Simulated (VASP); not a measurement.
Set up this calculation in VASP 6.6.1, as the native input.

* Task: single point
* Functional: PBE
* Potentials or basis: VASP PAW PBE potentials, release 64 (Dy, N)
* Cutoff: 520 eV
* k mesh: 9 × 9 × 9
* Occupations: gaussian, width 0.025 eV
* Spin: collinear spin, ferromagnetic start
* Starting moments: [5.0, 0.0] μB
* Further INCAR settings: ALGO = Normal; EDIFF = 1e-06

The structure of DyN lies in POSCAR:

```
DyN
1.0
    0.0000000000      2.4525000000      2.4525000000
    2.4525000000      0.0000000000      2.4525000000
    2.4525000000      2.4525000000      0.0000000000
Dy N
1 1
Direct
    0.0000000000      0.0000000000      0.0000000000
    0.5000000000      0.5000000000      0.5000000000
```

One way to write it, as run:

INCAR

```
PREC = Accurate ; ENCUT = 520
EDIFF = 1E-6 ; ISMEAR = 0
SIGMA = 0.025 ; LREAL = F
LASPH = T ; NELM = 100
ALGO = Normal ; ISIF = 2
LWAVE = F ; LCHARG = F
ISPIN = 2 ; MAGMOM = 5 0
LORBIT = 11 ; LMAXMIX = 6
GGA = PE
```

KPOINTS

```
Automatic mesh
0
Gamma
  9 9 9
```

Potentials or basis: VASP PAW PBE potentials, release 64 (Dy, N).

Run with:

```sh
$ cat potpaw_PBE.64/Dy/POTCAR potpaw_PBE.64/N/POTCAR > POTCAR
$ mpirun -np 1 vasp_std > vasp.out
```

It gave:

* Pressure: -1.3 GPa
* Band gap on the k mesh: none (metal or under the smearing width)
* Net moment: 5.02 μB per cell
* Site moments: Dy +4.84; N +0.04 μB
* Valence electrons inside the program's atomic spheres: Dy 17.75; N 3.64

Caveat: the magnetic or orbital state may not be the lowest; spin-orbit coupling is left out, which moves the levels of the heavy elements; without U or exact exchange the f levels are misplaced, which can shift volumes.

It took 3.4 min on 1 thread of Intel(R) Xeon(R) Platinum 8259CL CPU @ 2.50GHz (Skylake/Cascade Lake), with other jobs on the host, peak memory 0.22 GiB.
